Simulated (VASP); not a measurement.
# CsNa3 (Fm-3m) in VASP: a series of runs

Runs on CsNa3. Level: PBEsol. Tasks: single point.

All numbers are computed with VASP 6.6.1; they aren't measurements. Logs are shortened: lines on timing, memory, paths and dates and some standing lists are left out, and cuts for length are marked.

## Step 1: The cell of the first run

The structure is cubic, space group Fm-3m (No. 225). The conventional cell has a = 9.462 Å, b = 9.462 Å, c = 9.462 Å, α = 90.00°, β = 90.00°, γ = 90.00°. Within 5.4 Å of Cs (site symmetry m-3m) lie 14 Na at 4.10 to 4.73 Å. Within 5.4 Å of Na (site symmetry -43m) lie 4 Cs at 4.10 Å and 10 Na at 4.10 to 4.73 Å. Within 5.4 Å of Na (site symmetry m-3m) lie 8 Na at 4.10 Å and 6 Cs at 4.73 Å.

## Step 2: Single point, PBEsol

INCAR reads:

```
SYSTEM = CsNa3
PREC = Accurate ; ENCUT = 500
EDIFF = 1E-6 ; ISMEAR = 0
SIGMA = 0.15 ; LREAL = .FALSE.
LASPH = .TRUE. ; NELM = 120
ALGO = Normal ; ISIF = 2
LWAVE = .FALSE. ; LCHARG = .FALSE.
GGA = PS ; NBANDS = 23
GGA_COMPAT = .FALSE.
```

KPOINTS reads:

```
Automatic mesh
0
G
  4 4 4
  0 0 0
```

POSCAR reads:

```
CsNa3
1.0
    0.0000000000      4.7311220000      4.7311220000
    4.7311220000      0.0000000000      4.7311220000
    4.7311220000      4.7311220000      0.0000000000
Cs Na
1 3
Direct
    0.0000000000      0.0000000000      0.0000000000
    0.2500000000      0.2500000000      0.2500000000
    0.7500000000      0.7500000000      0.7500000000
    0.5000000000      0.5000000000      0.5000000000
```

Potentials or basis: VASP PAW PBE potentials, release 64 (Cs_sv, Na_pv).

Command:

```console
> cat potpaw_PBE.64/Cs_sv/POTCAR potpaw_PBE.64/Na_pv/POTCAR > POTCAR
> mpirun -np 1 vasp_std > vasp.out
```

OUTCAR:

```text
SYSTEM = CsNa3
   PREC = Accurate
   ENCUT = 500
   EDIFF = 1E-6
   ISMEAR = 0
   LREAL = .FALSE.
   LASPH = .TRUE.
   NELM = 120
   ISIF = 2
   GGA = PS

 ion  position               nearest neighbor table
   1  0.000  0.000  0.000-
   2  0.250  0.250  0.250-
   3  0.750  0.750  0.750-
   4  0.500  0.500  0.500-

  LATTYP: Found a face centered cubic cell.
 ALAT       =     9.4622440000

  Lattice vectors:

 A1 = (   0.0000000000,   4.7311220000,   4.7311220000)
 A2 = (   4.7311220000,   0.0000000000,   4.7311220000)
 A3 = (   4.7311220000,   4.7311220000,   0.0000000000)

Analysis of symmetry for initial positions (statically):
=====================================================================
 Subroutine PRICEL returns:
 Original cell was already a primitive cell.

 Routine SETGRP: Setting up the symmetry group for a
 face centered cubic supercell.

 Subroutine GETGRP returns: Found 48 space group operations
 (whereof 48 operations were pure point group operations)
 out of a pool of 48 trial point group operations.

The static configuration has the point symmetry O_h .

Analysis of symmetry for dynamics (positions and initial velocities):
=====================================================================
 Subroutine PRICEL returns:
 Original cell was already a primitive cell.

 Routine SETGRP: Setting up the symmetry group for a
 face centered cubic supercell.

 Subroutine GETGRP returns: Found 48 space group operations
 (whereof 48 operations were pure point group operations)
 out of a pool of 48 trial point group operations.

The dynamic configuration has the point symmetry O_h .

 Subroutine INISYM returns: Found 48 space group operations
 (whereof 48 operations are pure point group operations),
 and found     1 'primitive' translations

----------------------------------------------------------------------------------------

                                     Primitive cell

  volume of cell :     211.7983

  direct lattice vectors                    reciprocal lattice vectors
     0.000000000  4.731122000  4.731122000    -0.105683176  0.105683176  0.105683176
     4.731122000  0.000000000  4.731122000     0.105683176 -0.105683176  0.105683176
     4.731122000  4.731122000  0.000000000     0.105683176  0.105683176 -0.105683176

[... 67 lines left out ...]
   LASPH  =      T    aspherical Exc in radial PAW
   ENCUT  =  500.0 eV  36.75 Ry    6.06 a.u.  12.20 12.20 12.20*2*pi/ulx,y,z
   NELM   =    120;   NELMIN=  2; NELMDL= -5     # of ELM steps
   EDIFF  = 0.1E-05   stopping-criterion for ELM
   LREAL  =      F    real-space projection
   EDIFFG = 0.1E-04   stopping-criterion for IOM
   NSW    =      0    number of steps for IOM
   IBRION =     -1    ionic relax: 0-MD 1-quasi-New 2-CG
   NFREE  =      0    steps in history (QN), initial steepest desc. (CG)
   ISIF   =      2    stress and relaxation
   ISYM   =      2    0-nonsym 1-usesym 2-fastsym
   POTIM  = 0.5000    time-step for ionic-motion
   TEBEG  =    0.0;   TEEND  =   0.0 temperature during run
   PSTRESS=    0.0 pullay stress
   NELECT =      30.0000    total number of electrons
   NUPDOWN=      -1.0000    fix difference up-down
   EMIN   =  10.00;   EMAX   =-10.00  energy-range for DOS
   EFERMI =   0.00;   METHOD = LEGACY
   ISMEAR =     0;   SIGMA  =   0.15  broadening in eV -4-tet -1-fermi 0-gaus
   EFERMI_NEDOS =   21; number of points for ismear=-14 and -15
   IALGO  =     38    algorithm
   IMIX   =      4    mixing-type and parameters
     AMIX     =   0.40;   BMIX     =  1.00
     AMIX_MAG =   1.60;   BMIX_MAG =  1.00
  volume/ion in A,a.u.               =      52.95       357.32
  Fermi-wavevector in a.u.,A,eV,Ry     =   0.853377  1.612649  9.908482  0.728253
  Thomas-Fermi vector in A             =   1.969810
   LORBIT       =      0    0 simple, 1 ext, 2 COOP (PROOUT), +10 PAW based schemes
   GGA     = PS    functional components
   LHFCALC =     F    Hartree Fock is set to
   AEXX    =    0.0000 exact exchange contribution
   IVDW    =     0    specifies the selected vdW correction
   LEPSILON=     F    determine dielectric tensor
   LRPA    =     F    only Hartree local field effects (RPA)
 non-spin polarized calculation
 Gauss-broadening in eV      SIGMA  =   0.15
  energy-cutoff  :      500.00
  volume of cell :      211.80
 maximum number of plane-waves:      5410
 NGX is ok and might be reduce to    50
   NGX = 25   NGY = 25   NGZ = 25

 number of electron      29.9999982 magnetization

 Free energy of the ion-electron system (eV)
  ---------------------------------------------------
  ext. energy  EPLUGINS =         0.00000000
  ---------------------------------------------------
  free energy    TOTEN  =        -4.87771092 eV

  energy without entropy =       -4.83075128  energy(sigma->0) =       -4.85423110

 E-fermi :   0.3363     XC(G=0):  -6.2395

 val. band max:        0.1928826594   @ k =  -0.2500   0.2500   0.0000
 cond. band min:       0.3526540388   @ k =  -0.2500   0.2500   0.0000
 fundamental gap:      0.1597713794
 Fermi energy:         0.3362583795

 k-point     1 :       0.0000    0.0000    0.0000
  band No.  band energies     occupation
      1     -24.7326      2.00000
      2     -24.7326      2.00000
      3     -24.7326      2.00000
      4     -24.7317      2.00000
      5     -24.7317      2.00000
      6     -24.7317      2.00000
[... 197 lines left out ...]
     22       3.7379      0.00000
     23       4.9394      0.00000

------------------------ aborting loop because EDIFF is reached ----------------------------------------

  FORCE on cell =-STRESS in cart. coord.  units (eV):
  Direction    XX          YY          ZZ          XY          YZ          ZX
  --------------------------------------------------------------------------------------
  -------------------------------------------------------------------------------------
  Total       -0.1720128     -0.1720128     -0.1720128     -0.0000000      0.0000000      0.0000000
  in kB       -1.3012143     -1.3012143     -1.3012143     -0.0000000      0.0000000      0.0000000
  external PRESSURE =      -1.3012143 kB  Pullay stress =       0.0000000 kB

 VOLUME and BASIS-vectors are now :
 -----------------------------------------------------------------------------
  energy-cutoff  :      500.00
  volume of cell :      211.80
      direct lattice vectors                 reciprocal lattice vectors
     0.000000000  4.731122000  4.731122000    -0.105683176  0.105683176  0.105683176
     4.731122000  0.000000000  4.731122000     0.105683176 -0.105683176  0.105683176
     4.731122000  4.731122000  0.000000000     0.105683176  0.105683176 -0.105683176

 POSITION                                       TOTAL-FORCE (eV/Angst)
 -----------------------------------------------------------------------------------
      0.00000      0.00000      0.00000        -0.000000      0.000000      0.000000
      2.36556      2.36556      2.36556         0.000000      0.000000      0.000000
      7.09668      7.09668      7.09668        -0.000000     -0.000000     -0.000000
      4.73112      4.73112      4.73112        -0.000000     -0.000000      0.000000
 -----------------------------------------------------------------------------------
    total drift:                               -0.000000     -0.000000     -0.000000

  FREE ENERGIE OF THE ION-ELECTRON SYSTEM (eV)
  ---------------------------------------------------
  free  energy   TOTEN  =        -4.8777109236 eV

  energy  without entropy=       -4.8307512820  energy(sigma->0) =       -4.85423110
```

Run time: 28 s. Hardware: 1 thread of Intel Xeon 8481C, shared host; peak memory 0.34 GiB.

Results:

```
Free energy            : -4.8777 eV
Pressure               : -0.1 GPa
Band gap on the k mesh : zero (bands 15 and 16 overlap by 1.62 eV)
```

Levels at points of the mesh, in eV from the Fermi level:
```csv
k point,band 12,band 13,band 14,band 15,band 16,band 17,band 18,band 19
"(0.00, 0.00, 0.00)",-10.04,-10.04,-2.56,1.20,1.20,1.20,2.35,2.35
"(0.50, 0.00, 0.00)",-10.04,-10.04,-1.22,-1.14,1.02,1.02,2.07,2.38
"(0.50, 0.50, 0.00)",-10.05,-10.05,-0.93,-0.66,0.08,1.02,1.02,1.54
```

Caveat: the PAW data sets were made with another functional, which shifts forces and pressure a little; spin-orbit coupling is left out, which moves the levels of the heavy elements.

## Step 3: Single point, PBEsol

INCAR reads:

```
PREC = Accurate
ENCUT = 500
EDIFF = 1E-6
ISMEAR = 0
SIGMA = 0.15
LREAL = F
LASPH = T
NELM = 120
ALGO = Normal
ISIF = 2
LWAVE = F
LCHARG = F
GGA = PS
NBANDS = 23
GGA_COMPAT = F
```

KPOINTS reads:

```
Automatic mesh
0
Gamma
  4 4 4
```

POSCAR is that of step 2.

Potentials or basis: VASP PAW PBE potentials, release 64 (Cs_sv, Na_pv).

Command:

```console
> cat potpaw_PBE.64/Cs_sv/POTCAR potpaw_PBE.64/Na_pv/POTCAR > POTCAR
> mpirun -np 1 vasp_std > vasp.out
```

OUTCAR:

```text
PREC = Accurate
   ENCUT = 500
   EDIFF = 1E-6
   ISMEAR = 0
   LREAL = F
   LASPH = T
   NELM = 120
   ISIF = 2
   GGA = PS

 ion  position               nearest neighbor table
   1  0.000  0.000  0.000-
   2  0.250  0.250  0.250-
   3  0.750  0.750  0.750-
   4  0.500  0.500  0.500-

  LATTYP: Found a face centered cubic cell.
 ALAT       =     9.4622440000

  Lattice vectors:

 A1 = (   0.0000000000,   4.7311220000,   4.7311220000)
 A2 = (   4.7311220000,   0.0000000000,   4.7311220000)
 A3 = (   4.7311220000,   4.7311220000,   0.0000000000)

Analysis of symmetry for initial positions (statically):
=====================================================================
 Subroutine PRICEL returns:
 Original cell was already a primitive cell.

 Routine SETGRP: Setting up the symmetry group for a
 face centered cubic supercell.

 Subroutine GETGRP returns: Found 48 space group operations
[... 148 lines left out ...]
  ---------------------------------------------------
  free energy    TOTEN  =        -4.87771092 eV

  energy without entropy =       -4.83075128  energy(sigma->0) =       -4.85423110

 E-fermi :   0.3363     XC(G=0):  -6.2395

 val. band max:        0.1928826594   @ k =  -0.2500   0.2500   0.0000
 cond. band min:       0.3526540388   @ k =  -0.2500   0.2500   0.0000
 fundamental gap:      0.1597713794
 Fermi energy:         0.3362583795

 k-point     1 :       0.0000    0.0000    0.0000
  band No.  band energies     occupation
      1     -24.7326      2.00000
      2     -24.7326      2.00000
      3     -24.7326      2.00000
      4     -24.7317      2.00000
      5     -24.7317      2.00000
      6     -24.7317      2.00000
[... 197 lines left out ...]
     22       3.7379      0.00000
     23       4.9394      0.00000

------------------------ aborting loop because EDIFF is reached ----------------------------------------

  FORCE on cell =-STRESS in cart. coord.  units (eV):
  Direction    XX          YY          ZZ          XY          YZ          ZX
  --------------------------------------------------------------------------------------
  -------------------------------------------------------------------------------------
  Total       -0.1720128     -0.1720128     -0.1720128     -0.0000000      0.0000000      0.0000000
  in kB       -1.3012143     -1.3012143     -1.3012143     -0.0000000      0.0000000      0.0000000
  external PRESSURE =      -1.3012143 kB  Pullay stress =       0.0000000 kB

 VOLUME and BASIS-vectors are now :
 -----------------------------------------------------------------------------
  energy-cutoff  :      500.00
  volume of cell :      211.80
      direct lattice vectors                 reciprocal lattice vectors
     0.000000000  4.731122000  4.731122000    -0.105683176  0.105683176  0.105683176
     4.731122000  0.000000000  4.731122000     0.105683176 -0.105683176  0.105683176
     4.731122000  4.731122000  0.000000000     0.105683176  0.105683176 -0.105683176

 POSITION                                       TOTAL-FORCE (eV/Angst)
 -----------------------------------------------------------------------------------
      0.00000      0.00000      0.00000        -0.000000      0.000000      0.000000
      2.36556      2.36556      2.36556         0.000000      0.000000      0.000000
      7.09668      7.09668      7.09668        -0.000000     -0.000000     -0.000000
      4.73112      4.73112      4.73112        -0.000000     -0.000000      0.000000
 -----------------------------------------------------------------------------------
    total drift:                               -0.000000     -0.000000     -0.000000

  FREE ENERGIE OF THE ION-ELECTRON SYSTEM (eV)
  ---------------------------------------------------
  free  energy   TOTEN  =        -4.8777109236 eV

  energy  without entropy=       -4.8307512820  energy(sigma->0) =       -4.85423110
```

stdout:

```text
POSCAR found type information on POSCAR CsNa
 POSCAR found :  2 types and       4 ions
 scaLAPACK will be used
 -----------------------------------------------------------------------------
|                                                                             |
|                                                                             |
|     You enforced a specific xc type in the INCAR file but a different       |
|     I HOPE YOU KNOW WHAT YOU ARE DOING!                                     |
|                                                                             |
 -----------------------------------------------------------------------------

 LDA part: xc-table for (Slater+PW92), standard interpolation
 POSCAR, INCAR and KPOINTS ok, starting setup
 FFT: planning ... GRIDC
 FFT: planning ... GRID_SOFT
 FFT: planning ... GRID
 WAVECAR not read
 entering main loop
```

It took 32 s on 1 thread of Intel Xeon 8481C, shared host; peak memory 0.34 GiB.

What came out:

* Free energy: -4.8777 eV
* Pressure: -0.1 GPa
* Band gap on the k mesh: zero (bands 15 and 16 overlap by 1.62 eV)

Caveat: the PAW data sets were made with another functional, which shifts forces and pressure a little; spin-orbit coupling is left out, which moves the levels of the heavy elements.

The gap in the log of VASP goes by the Fermi energy; the results here count the filled bands.